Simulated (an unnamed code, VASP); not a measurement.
# PtSe2 (Sudovikovite): VASP beside the unnamed code, part 2 of 2

Wanted: the spread between two codes on one cell, functional and k mesh. The cell is taken from a series of runs on this material, whose earlier steps may have relaxed, scaled, displaced or heated it; both programs get it as it stands.

VASP 6.6.1 and the unnamed code.

So far: Set-up; VASP: zone-centre phonons, PBE with D3(BJ).

### Step 3. The unnamed code: zone-centre phonons, PBE with D3(BJ)

Level of this step: the unnamed code beside VASP: Kohn-Sham DFT, plane waves, PBE with D3(BJ) (unnamed code).

The unnamed code runs on its PAW soft_1 files.

The same cell, functional, mesh and smearing now go to the unnamed code, which takes its cutoff from its data sets.

The input, input.yaml:

```yaml
crystal:
  lattice:
    - [3.6964279712, 0.0, 0.0]
    - [-1.8482139856, 3.2012005263, 0.0]
    - [0.0, 0.0, 4.9640398352]
  atoms:
    - { symbol: Se, position: [0.3333333333, 0.6666666667, 0.266408823] }
    - { symbol: Se, position: [0.6666666667, 0.3333333333, 0.733591177] }
    - { symbol: Pt, position: [0.0, 0.0, 0.0] }
kpoints:
  mp_grid: { grid: [15, 15, 10] }
hamiltonian:
  xc: pbe
  dispersion: d3bj
  pseudopotentials: { kind: paw, paw: { folder: soft_1 } }
scf:
  occupations: { method: methfessel_paxton, width: 0.2 }
output:
  eigenvalues: true
phonons:
  method: dfpt
```

Started as:

```sh
> dft run input.yaml --threads 4 --pin off --max-ram 10240MiB --backend cpu --events-out ev --progress --plain --runs-dir out
```

Numbers of over 12 decimals in the logs are rounded to 6 here.

Output:

```text
Engine: dft, x86_64-unknown-linux-gnu
Pseudopotentials: kind: paw
Pseudopotential: Se, paw, valence charge 16, recommended cutoff 420 eV (normal), soft_1/Se.paw
Pseudopotential: Pt, paw, valence charge 18, recommended cutoff 420 eV (normal), soft_1/Pt.paw
Functional definition: PBE
  parameter kappa = 0.804
  parameter beta = 0.066725
  exchange = pbe_x(kappa = kappa, mu = beta*pi^2/3)
  correlation = pbe_c(beta = beta)
Crystal: 3 atoms, lattice volume = 58.740 Å³
Basis set: ecut = 420 eV, 1157 PW (Γ), exchange–correlation on 50×50×72 points (8 copies of the dense FFT grid, shifted against one another)
Bands: 30, of which v1, the nominal top of the filled ones, is band 25 counted from 1 (24 counted from 0)
Symmetry: 12 space group operations
k-points: 608 of 2250 (irreducible under 2 space group operations, time reversal used)
Non-local potential: Se, projectors of the file, l = 0: 2, l = 1: 2, l = 2: 3, l = 3: 1
Non-local potential: Pt, projectors of the file, l = 0: 3, l = 1: 2, l = 2: 2, l = 3: 1
PAW form: soft (Blöchl's): semilocal exchange-correlation on the pseudo side does not see the compensation charge
PAW one-centre angular grid: Se, 590 points (default); XC on 64 Gauss nodes
PAW one-centre angular grid: Pt, 590 points (default); XC on 64 Gauss nodes
Initial density: superposition of atomic densities (chi_scale 0.1, normalization cell, long waves kept (reshape's long-wave potential 0.01 eV rms))
Initial wavefunctions: pseudopotential atomic-orbital guess
Functional: x = pbe(κ = 0.804, μ = 0.219515), c = pbe(β = 0.066725)
SCF iter   1: F=—  HF=-23465.565704 eV  |F-HF|=—  |Δ(HF+E_count)|=         —  Δρ=4.95e-2  dr2=7.09e-1  ethr=3.10e-3  ⟨swp⟩=5.0  Hψ=66196  notcnv=0
preconditioner: auto → Kerker (q_TF=auto, 2.656 Å⁻¹)  [metal: Δε(μ)=0.014 eV  Ē_g=10.149 eV  σ=0.200 eV  W_gap=0.06  n_scr=22 (ndim 8)  ℏωp=22.7 eV  f_vac=0.007  D(μ)=0.60/eV (n_scr^D=2)]
SCF iter   2: F=—  HF=-23465.461093 eV  |F-HF|=—  |Δ(HF+E_count)|=   1.05e-1  S|Δr|=    0.00e0  Δρ=2.54e-2  dr2=2.36e-1  ethr=1.42e-3  ⟨swp⟩=2.0  Hψ=25681  notcnv=0  defer=205
SCF iter   3: F=—  HF=-23465.423296 eV  |F-HF|=—  |Δ(HF+E_count)|=   3.78e-2  S|Δr|=    0.00e0  Δρ=8.47e-3  dr2=4.25e-2  ethr=4.73e-4  ⟨swp⟩=2.0  Hψ=20566  notcnv=0  defer=205
SCF iter   4: F=—  HF=-23465.416706 eV  |F-HF|=—  |Δ(HF+E_count)|=   6.59e-3  S|Δr|=    0.00e0  Δρ=1.72e-3  dr2=4.70e-3  ethr=8.50e-5  ⟨swp⟩=2.9  Hψ=33247  notcnv=0  defer=205
SCF iter   5: F=—  HF=-23465.416476 eV  |F-HF|=—  |Δ(HF+E_count)|=   2.30e-4  S|Δr|=    0.00e0  Δρ=9.18e-4  dr2=1.07e-3  ethr=9.40e-6  ⟨swp⟩=2.0  Hψ=30793  notcnv=0  defer=205
SCF iter   6: F=—  HF=-23465.416220 eV  |F-HF|=—  |Δ(HF+E_count)|=   2.56e-4  S|Δr|=    0.00e0  Δρ=3.25e-4  dr2=1.13e-4  ethr=2.14e-6  ⟨swp⟩=2.0  Hψ=30822  notcnv=0  defer=205
SCF iter   7: F=—  HF=-23465.416251 eV  |F-HF|=—  |Δ(HF+E_count)|=   3.18e-5  S|Δr|=    0.00e0  Δρ=8.65e-5  dr2=6.52e-6  ethr=2.27e-7  ⟨swp⟩=2.0  Hψ=24755  notcnv=0  defer=205
SCF iter   8: F=—  HF=-23465.416264 eV  |F-HF|=—  |Δ(HF+E_count)|=   1.22e-5  S|Δr|=    0.00e0  Δρ=3.89e-5  dr2=1.46e-6  ethr=1.30e-8  ⟨swp⟩=2.0  Hψ=30642  notcnv=0  defer=205
SCF iter   9: F=—  HF=-23465.416266 eV  |F-HF|=—  |Δ(HF+E_count)|=   2.76e-6  S|Δr|=    0.00e0  Δρ=1.46e-5  dr2=1.34e-7  ethr=2.91e-9  ⟨swp⟩=2.0  Hψ=24893  notcnv=0  defer=205
SCF iter  10: F=—  HF=-23465.416266 eV  |F-HF|=—  |Δ(HF+E_count)|=   5.89e-8  S|Δr|=    0.00e0  Δρ=5.32e-6  dr2=1.36e-8  ethr=2.68e-10  ⟨swp⟩=2.0  Hψ=23867  notcnv=0  defer=205
SCF iter  11: F=—  HF=-23465.416266 eV  |F-HF|=—  |Δ(HF+E_count)|=   1.12e-8  S|Δr|=    0.00e0  Δρ=1.24e-6  dr2=5.09e-10  ethr=2.72e-11  ⟨swp⟩=2.0  Hψ=25065  notcnv=0  defer=205
SCF iter  12: F=—  HF=-23465.416266 eV  |F-HF|=—  |Δ(HF+E_count)|=  7.79e-10  S|Δr|=    0.00e0  Δρ=5.68e-7  dr2=1.06e-10  ethr=1.02e-12  ⟨swp⟩=2.3  Hψ=28617  notcnv=0  defer=205
SCF iter  13: F=-23465.416266 eV  HF=-23465.416266 eV  |F-HF|=0.00e0  |Δ(HF+E_count)|=  8.00e-11  S|Δr|=    0.00e0  Δρ=1.24e-7  dr2=6.12e-12  ethr=1.00e-12  ⟨swp⟩=6.5  Hψ=92494  notcnv=0
SCF 1 converged in 13 iterations: F = -23465.416266 eV  dr2 = 6.12e-12
  greatest PAW one-centre occupation: 1.000 electrons in one spin orbital (limit 2), on the Pt atom at site 2 (counted from 0), in its partial waves of l = 0
DFPT response loops at Γ: preconditioner auto → Kerker (q_TF=auto, 2.656 Å⁻¹) (partly filled bands, converged f_vac=0.021); β = 1.00, the filter's whole step (`scf.mixing.beta` (0.50) is not read by the response loops under this deck's `scf.mixing.preconditioner`; to damp them name `kerker` or `kerker_dos`, under which they read `scf.mixing.beta`, and type it under 1.00, their step now; both keys bind the ground state too); Broyden in place of MSR1
SCF converged after 13 iterations
Stability not checked: this state was not tested for a lower state beside it, because cold or Methfessel-Paxton smearing, or corrected tetrahedra, fill the levels in a way that the test cannot read (fill_not_monotonic; see scf.lower_state_search)
Free energy (F): -23465.416266 eV
Harris-Foulkes:  -23465.416266 eV  (|F-HF|=0.00e0)
Internal energy: -23465.417317 eV  (E = F + TS)
E sigma→0 (E₀):  -23465.416529 eV
Entropy (-TS):   0.001050 eV (0.350 meV/atom)
Fermi energy:    13.560835 eV
--- Per-component energies (eV) ---
  E_band       = -943.969245
  E_kinetic    = 819.219855
  E_local      = -6885.103715  (includes V_loc(G=0)·N_el)
  E_nonlocal   = -504.035257
  E_hartree    = 3387.422912
  E_xc         = -403.615117
  E_vxc        = -453.698690  (∫ρ·V_xc dr)
  E_paw        = -13744.613597  (= ΣΔE_a)
  E_vpaw       = -695.197708  (= ΣTr[D̂ρ^β])
  E_aug_tail   = 0.000410  (compensation charges beyond the density's cutoff)
  E_ewald      = -6133.206257
  E_disp       = -1.486549  (pairwise vdW)
  E_smearing   = 0.001050  (= −TS)
  E_closure    = 0.000000  (closes the sum)
  Σ components = -23465.416266   (vs F -23465.416266, Δ=0.00e0)
--- Band table (eV; the first three rows and the last of 608) ---
  k-point 0: bands = [... 21 lower, 10.8821, 12.6440, 12.6440, 14.2472, 14.7432, 14.7432, 17.1015, 17.8795, ... 1 higher]
  k-point 1: bands = [... 21 lower, 10.8754, 12.5632, 12.5632, 13.9516, 14.8627, 14.8627, 17.1913, 18.1738, ... 1 higher]
  k-point 2: bands = [... 21 lower, 10.8474, 12.3771, 12.3771, 13.2832, 15.1583, 15.1583, 17.4618, 18.8248, ... 1 higher]
  k-point 607: bands = [... 21 lower, 10.3082, 10.3740, 10.9414, 12.4040, 14.2535, 14.7661, 18.0540, 20.6885, ... 1 higher]
--- Phonons (Γ-DFPT): 4 representative perturbations + reference, on 608 of 2250 k-points (Σ response iterations 12) ---
  k mesh reduced under 2 symmetry operations, with k and −k counted as one. Each operation leaves every solved perturbation unchanged. A smaller set is not used because it would not reduce the number of displacements times k-points to solve
  ASR residual: 7.958e-5 → 0.000e0 eV/Å²; symmetrization residual: 1.410e-5 eV/Å²
  pairwise dispersion correction: d3bj (s6 = 1.0, s8 = 0.7875, a1 = 0.4289, a2_bohr = 4.4407), with the weights of each atom's references fixed at the reference crystal's, and the forces and stress that the weights' published response gives there kept as a pressure on the atom's counted neighbours (hamiltonian.dispersion)
  ASR residual per site (eV/Å²): 2.77e-5 2.77e-5 7.96e-5
  Γ frequencies (cm⁻¹): 0.00 0.00 0.00 165.32 165.32 204.69 219.55 219.55 220.61
  non-analytic LO–TO correction: not included (Born effective charges unavailable; polar crystals: no LO–TO splitting at Γ)
```

Wall time 5.4 min (4 threads of Intel Xeon at 2.50GHz (Skylake/Cascade Lake), shared host); peak memory 3.2 GiB.

### Step 4. Side by side

Known differences besides the potentials themselves: the data sets hold 50 valence electrons in the unnamed code (on its PAW soft_1 files) and 22 in VASP; the cutoff is 420 eV in the unnamed code and 500 eV in VASP; the unnamed code takes the dispersion share of the force constants at frozen C6 weights, VASP differentiates the full forces; VASP uses finite displacements, the unnamed code perturbation theory. Total energies have different zeros and are not compared.

Both answers:

```
                  quantity  unnamed  VASP  difference
optical mode 1 to 2 (cm⁻¹)   165.3  165.3     +0.02 %
     optical mode 3 (cm⁻¹)   204.7  204.7     -0.02 %
optical mode 4 to 5 (cm⁻¹)   219.6  220.1     -0.26 %
     optical mode 6 (cm⁻¹)   220.6  221.0     -0.19 %
```

Modes are paired by rising frequency, not by their patterns, so a pair may set unlike modes beside each other; they are those without the splitting of longitudinal modes.

### Step 5. Outcome

```
r.m.s. difference of the optical zone-centre modes, each program's sorted by frequency (zone-centre phonons, PBE with D3(BJ)) : 0.37 cm⁻¹
```

**Reading.** The r.m.s. difference of the optical zone-centre modes, each program's sorted by frequency is 0.37 cm⁻¹ (zone-centre phonons, PBE with D3(BJ)). The data sets hold unlike numbers of valence electrons (50 in the unnamed code and 22 in VASP), so part of the differences may come from the potentials. Such differences can come from data sets, numerical settings and the points named under the comparisons, not from the functional's error against experiment.

[Lines on the potential files, build, host, timing and source positions are cut from VASP's logs without a mark.]

[Logs are printed without paths, hosts, clocks, repeated set-up lines and the standing remarks that a program may print on its own settings, such as how far it seeks lower states.]

[Hosts, paths, dates, database ids (printed as entryN), source tags and the programs' standing remarks are cut or masked in the printed files.]

[VASP runs that did not converge can be left out without a line of their own.]
